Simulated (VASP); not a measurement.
# Cr2O3 (R-3c) in VASP: single point with PBEsol+U

Aim: the single point of Cr2O3 with PBEsol+U.

All numbers are computed with VASP 6.6.1; they aren't measurements. Logs are shortened: lines on timing, memory, paths and dates and some standing lists are left out, and cuts for length are marked.

### Step 1. The cell of the first run

The structure is trigonal, space group R-3c (No. 167). The conventional cell has a = 4.957 Å, b = 4.957 Å, c = 13.592 Å, α = 90.00°, β = 90.00°, γ = 120.00°. Within 2.7 Å of Cr (site symmetry 3) lie 6 O at 1.96 to 2.01 Å and 1 Cr at 2.65 Å. Within 3.0 Å of O (site symmetry 2) lie 4 Cr at 1.96 to 2.01 Å and 12 O at 2.63 to 2.99 Å.

### Step 2. Single point, PBEsol+U, non-collinear spin, typed start, spin-orbit coupling

The input, INCAR:

```
PREC = Accurate ; ENCUT = 520
EDIFF = 1E-7 ; ISMEAR = 0
SIGMA = 0.02 ; LREAL = F
LASPH = T ; NELM = 150
ALGO = Normal ; ISIF = 2
LWAVE = F ; LCHARG = F
MAGMOM = 0 0 3 0 0 -3 0 0 -3 0 0 3 0 0 0 0 0 0 0 0 0 0 0 0 0 0 0 0 0 0 ; LORBIT = 11
LSORBIT = T ; GGA_COMPAT = F
LORBMOM = T ; LMAXMIX = 4
LDAU = T ; LDAUTYPE = 2
LDAUL = 2 -1 ; LDAUU = 3.7 0
LDAUJ = 0 0 ; LDAUPRINT = 1
GGA = PS ; NBANDS = 104
KPAR = 4
```

The input, KPOINTS:

```
regular mesh
0
Gamma
  6 6 6
```

The input, POSCAR:

```
Cr2O3
1.0
    2.4785000000      1.4309626422      4.5307666667
   -2.4785000000      1.4309626422      4.5307666667
    0.0000000000     -2.8619252844      4.5307666667
Cr O
4 6
Direct
    0.3474800000      0.3474800000      0.3474800000
    0.1525200000      0.1525200000      0.1525200000
    0.6525200000      0.6525200000      0.6525200000
    0.8474800000      0.8474800000      0.8474800000
    0.5558000000      0.9442000000      0.2500000000
    0.2500000000      0.5558000000      0.9442000000
    0.9442000000      0.2500000000      0.5558000000
    0.4442000000      0.0558000000      0.7500000000
    0.7500000000      0.4442000000      0.0558000000
    0.0558000000      0.7500000000      0.4442000000
```

Potentials or basis: VASP PAW PBE potentials, release 64 (Cr_pv, O).

Started as:

```sh
$ cat potpaw_PBE.64/Cr_pv/POTCAR potpaw_PBE.64/O/POTCAR > POTCAR
$ mpirun -np 4 vasp_ncl > vasp.out
```

OUTCAR:

```text
PREC = Accurate
   ENCUT = 520
   EDIFF = 1E-7
   ISMEAR = 0
   LREAL = F
   LASPH = T
   NELM = 150
   ISIF = 2
   LORBIT = 11
   LSORBIT = T
   GGA = PS

 ion  position               nearest neighbor table
   1  0.347  0.347  0.347-  10 1.96   8 1.96   9 1.96   5 2.01   7 2.01   6 2.01   2 2.65   3 2.89
                             3 2.89   3 2.89
   2  0.153  0.153  0.153-   9 1.96   8 1.96  10 1.96   5 2.01   7 2.01   6 2.01   1 2.65   4 2.89
                             4 2.89   4 2.89
   3  0.653  0.653  0.653-   7 1.96   5 1.96   6 1.96   8 2.01   9 2.01  10 2.01   4 2.65   1 2.89
                             1 2.89   1 2.89
   4  0.847  0.847  0.847-   6 1.96   5 1.96   7 1.96   8 2.01   9 2.01  10 2.01   3 2.65   2 2.89
                             2 2.89   2 2.89
   5  0.556  0.944  0.250-   3 1.96   4 1.96   1 2.01   2 2.01
   6  0.250  0.556  0.944-   4 1.96   3 1.96   1 2.01   2 2.01
   7  0.944  0.250  0.556-   3 1.96   4 1.96   1 2.01   2 2.01
   8  0.444  0.056  0.750-   1 1.96   2 1.96   3 2.01   4 2.01
   9  0.750  0.444  0.056-   2 1.96   1 1.96   3 2.01   4 2.01
  10  0.056  0.750  0.444-   1 1.96   2 1.96   3 2.01   4 2.01

  LATTYP: Found a trigonal (rhomboedric) cell.
 ALAT       =     5.3589609927
 COS(alpha) =     0.5721942176

  Lattice vectors:

 A1 = (   2.4785000000,   1.4309626422,   4.5307666667)
 A2 = (  -2.4785000000,   1.4309626422,   4.5307666667)
 A3 = (   0.0000000000,  -2.8619252844,   4.5307666667)

Analysis of symmetry for initial positions (statically):
=====================================================================
 Subroutine PRICEL returns:
 Original cell was already a primitive cell.

 Routine SETGRP: Setting up the symmetry group for a
 trigonal (rhombohedral) supercell.

 Subroutine GETGRP returns: Found 12 space group operations
 (whereof  6 operations were pure point group operations)
 out of a pool of 12 trial point group operations.

The static configuration has the point symmetry S_6 .
 The point group associated with its full space group is D_3d.

Analysis of symmetry for dynamics (positions and initial velocities):
=====================================================================
 Subroutine PRICEL returns:
 Original cell was already a primitive cell.

 Routine SETGRP: Setting up the symmetry group for a
 trigonal (rhombohedral) supercell.

 Subroutine GETGRP returns: Found 12 space group operations
 (whereof  6 operations were pure point group operations)
 out of a pool of 12 trial point group operations.

The dynamic configuration has the point symmetry S_6 .
 The point group associated with its full space group is D_3d.

Analysis of structural, dynamic, and magnetic symmetry:
=====================================================================
 Subroutine PRICEL returns:
 Original cell was already a primitive cell.

 Routine SETGRP: Setting up the symmetry group for a
 trigonal (rhombohedral) supercell.

 Subroutine GETGRP returns: Found  6 space group operations
 (whereof  3 operations were pure point group operations)
 out of a pool of 12 trial point group operations.

The overall configuration has the point symmetry C_3 .
 The point group associated with its full space group is D_3 .

 Subroutine INISYM returns: Found  6 space group operations
 (whereof  3 operations are pure point group operations),
 and found     1 'primitive' translations

----------------------------------------------------------------------------------------

                                     Primitive cell

  volume of cell :      96.4140

  direct lattice vectors                    reciprocal lattice vectors
     2.478500000  1.430962642  4.530766667     0.201734920  0.116471711  0.073571066
    -2.478500000  1.430962642  4.530766667    -0.201734920  0.116471711  0.073571066
     0.000000000 -2.861925284  4.530766667     0.000000000 -0.232943421  0.073571066

  length of vectors
     5.358960993  5.358960993  5.358960993     0.244285364  0.244285364  0.244285364

  position of ions in fractional coordinates (direct lattice)
     0.347480000  0.347480000  0.347480000
     0.152520000  0.152520000  0.152520000
     0.652520000  0.652520000  0.652520000
     0.847480000  0.847480000  0.847480000
     0.555800000  0.944200000  0.250000000
     0.250000000  0.555800000  0.944200000
     0.944200000  0.250000000  0.555800000
[... 2748 lines left out ...]
 -----------------------------------------------------------------------------------
      0.00000      0.00000      4.72305        -0.000000     -0.000000      0.077087
      0.00000      0.00000      2.07310        -0.000000     -0.000000     -0.077087
      0.00000      0.00000      8.86925        -0.000000     -0.000000     -0.077532
      0.00000      0.00000     11.51920        -0.000000     -0.000000      0.077532
     -0.96265      1.43096      7.92884        -0.015849      0.000000      0.000000
     -0.75793     -1.54916      7.92884         0.007925     -0.013726      0.000000
      1.72057      0.11820      7.92884         0.007925      0.013726      0.000000
      0.96265     -1.43096      5.66346         0.015741      0.000000     -0.000000
      0.75793      1.54916      5.66346        -0.007871      0.013632      0.000000
     -1.72057     -0.11820      5.66346        -0.007871     -0.013632      0.000000
 -----------------------------------------------------------------------------------
    total drift:                               -0.000000     -0.000000      0.000000

  FREE ENERGIE OF THE ION-ELECTRON SYSTEM (eV)
  ---------------------------------------------------
  free  energy   TOTEN  =       -83.2791490073 eV

  energy  without entropy=      -83.2791490073  energy(sigma->0) =      -83.27914901

 orbital moment (x)

 # of ion     p       d       tot
 ----------------------------------------
  1         0.000   0.000   0.000
  2         0.000   0.000   0.000
  3        -0.000  -0.000  -0.000
  4        -0.000  -0.000  -0.000
  5         0.001   0.000   0.001
  6        -0.000   0.000  -0.000
  7        -0.000   0.000  -0.000
  8        -0.001   0.000  -0.001
  9         0.000   0.000   0.000
 10         0.000   0.000   0.000
 ----------------------------------------
           -0.000  -0.000  -0.000

 orbital moment (y)

 # of ion     p       d       tot
 ----------------------------------------
  1         0.000   0.000   0.000
  2        -0.000  -0.000  -0.000
  3        -0.000  -0.000  -0.000
  4         0.000   0.000   0.000
  5        -0.000   0.000  -0.000
  6         0.001   0.000   0.001
  7        -0.001   0.000  -0.001
  8         0.000   0.000   0.000
  9        -0.001   0.000  -0.001
 10         0.001   0.000   0.001
 ----------------------------------------
            0.000  -0.000  -0.000

 orbital moment (z)

 # of ion     p       d       tot
 ----------------------------------------
  1        -0.000  -0.036  -0.036
  2         0.000   0.036   0.036
  3         0.000   0.036   0.036
  4        -0.000  -0.036  -0.036
  5         0.000   0.000   0.000
  6         0.000   0.000   0.000
  7         0.000   0.000   0.000
  8         0.000   0.000   0.000
  9         0.000   0.000   0.000
 10        -0.000   0.000  -0.000
 ----------------------------------------
           -0.000  -0.000  -0.000

 Spin-Orbit-Coupling matrix elements

 Ion:    1  E_soc:     -0.0210659
 l=   1
     0.0000000    -0.0029444    -0.0029419
    -0.0029444     0.0000000    -0.0029444
    -0.0029419    -0.0029444     0.0000000
 l=   2
     0.0000000    -0.0000952     0.0000000    -0.0000952    -0.0003496
    -0.0000952     0.0000000    -0.0004077    -0.0001564    -0.0000952
     0.0000000    -0.0004077     0.0000000    -0.0004077     0.0000000
    -0.0000952    -0.0001564    -0.0004077     0.0000000    -0.0000952
    -0.0003496    -0.0000952     0.0000000    -0.0000952     0.0000000
 l=   3
     0.0000000     0.0000000     0.0000000     0.0000000     0.0000000     0.0000000     0.0000000
     0.0000000     0.0000000     0.0000000     0.0000000     0.0000000     0.0000000     0.0000000
     0.0000000     0.0000000     0.0000000     0.0000000     0.0000000     0.0000000     0.0000000
     0.0000000     0.0000000     0.0000000     0.0000000     0.0000000     0.0000000     0.0000000
[... 169 lines left out ...]
 l=   2
     0.0000000     0.0000000     0.0000000     0.0000000     0.0000000
     0.0000000     0.0000000     0.0000000     0.0000000     0.0000000
     0.0000000     0.0000000     0.0000000     0.0000000     0.0000000
     0.0000000     0.0000000     0.0000000     0.0000000     0.0000000
     0.0000000     0.0000000     0.0000000     0.0000000     0.0000000
 l=   3
     0.0000000     0.0000000     0.0000000     0.0000000     0.0000000     0.0000000     0.0000000
     0.0000000     0.0000000     0.0000000     0.0000000     0.0000000     0.0000000     0.0000000
     0.0000000     0.0000000     0.0000000     0.0000000     0.0000000     0.0000000     0.0000000
     0.0000000     0.0000000     0.0000000     0.0000000     0.0000000     0.0000000     0.0000000
     0.0000000     0.0000000     0.0000000     0.0000000     0.0000000     0.0000000     0.0000000
     0.0000000     0.0000000     0.0000000     0.0000000     0.0000000     0.0000000     0.0000000
     0.0000000     0.0000000     0.0000000     0.0000000     0.0000000     0.0000000     0.0000000

 total charge

# of ion       s       p       d       tot
------------------------------------------
    1        0.305   6.372   4.035  10.712
    2        0.305   6.372   4.035  10.712
    3        0.305   6.372   4.035  10.712
    4        0.305   6.372   4.035  10.712
    5        1.550   3.512   0.000   5.062
    6        1.550   3.512   0.000   5.062
    7        1.550   3.512   0.000   5.062
    8        1.550   3.512   0.000   5.062
    9        1.550   3.512   0.000   5.062
   10        1.550   3.512   0.000   5.062
--------------------------------------------------
tot         10.521  46.558  16.141  73.221

 magnetization (x)

# of ion       s       p       d       tot
------------------------------------------
    1        0.000   0.000   0.000   0.000
    2        0.000   0.000   0.000   0.000
    3        0.000   0.000   0.000   0.000
    4        0.000   0.000   0.000   0.000
    5       -0.000  -0.000   0.000  -0.000
    6        0.000   0.000   0.000   0.000
    7        0.000   0.000   0.000   0.000
    8        0.000   0.000   0.000   0.000
    9       -0.000  -0.000   0.000  -0.000
   10       -0.000  -0.000   0.000  -0.000
--------------------------------------------------
tot          0.000   0.000   0.000   0.000

 magnetization (y)

# of ion       s       p       d       tot
------------------------------------------
    1        0.000   0.000   0.000   0.000
    2       -0.000   0.000  -0.000  -0.000
    3        0.000   0.000  -0.000  -0.000
    4        0.000  -0.000   0.000   0.000
    5        0.000   0.000   0.000   0.000
    6       -0.000  -0.000   0.000  -0.000
    7        0.000   0.000   0.000   0.000
    8        0.000   0.000   0.000   0.000
    9        0.000   0.000   0.000   0.000
   10       -0.000  -0.000   0.000  -0.000
--------------------------------------------------
tot          0.000   0.000   0.000   0.000

 magnetization (z)

# of ion       s       p       d       tot
------------------------------------------
    1        0.014   0.030   2.835   2.878
    2       -0.014  -0.030  -2.835  -2.878
    3       -0.014  -0.030  -2.835  -2.878
    4        0.014   0.030   2.835   2.878
    5        0.000   0.000   0.000   0.000
    6        0.000  -0.000   0.000  -0.000
    7       -0.000   0.000   0.000   0.000
    8        0.000   0.000   0.000   0.000
    9        0.000   0.000   0.000   0.000
   10        0.000  -0.000   0.000  -0.000
--------------------------------------------------
tot          0.000  -0.000   0.000   0.000
```

Wall time 27 min (4 MPI ranks of Intel Xeon Platinum 8488C (Sapphire Rapids), shared host); peak memory 0.98 GiB.

What came out:

| Item | Value |
| --- | --- |
| Free energy | -83.2791 eV |
| Pressure | 5.2 GPa |
| Largest force | 0.078 eV/Å |
| Net moment | 0.00 μB per cell |
| Valence electrons inside the program's atomic spheres | Cr 10.71; O 5.06 |

Forces on the atoms (eV/Å):
```
Cr   0.000  0.000  0.077
Cr   0.000  0.000 -0.077
Cr   0.000  0.000 -0.078
Cr   0.000  0.000  0.078
O   -0.016  0.000  0.000
O    0.008 -0.014  0.000
O    0.008  0.014  0.000
O    0.016  0.000  0.000
O   -0.008  0.014  0.000
O   -0.008 -0.014  0.000
```

Moments on the atoms (μB; x, y, z):
```
Cr   0.00  0.00  2.88
Cr   0.00  0.00 -2.88
Cr   0.00  0.00 -2.88
Cr   0.00  0.00  2.88
O    0.00  0.00  0.00
O    0.00  0.00  0.00
O    0.00  0.00  0.00
O    0.00  0.00  0.00
O    0.00  0.00  0.00
O    0.00  0.00  0.00
```

Caveat: the cell stands under pressure; the PAW data sets were made with another functional, which shifts forces and pressure a little. The state reached can hang on the start; a lower one may exist.
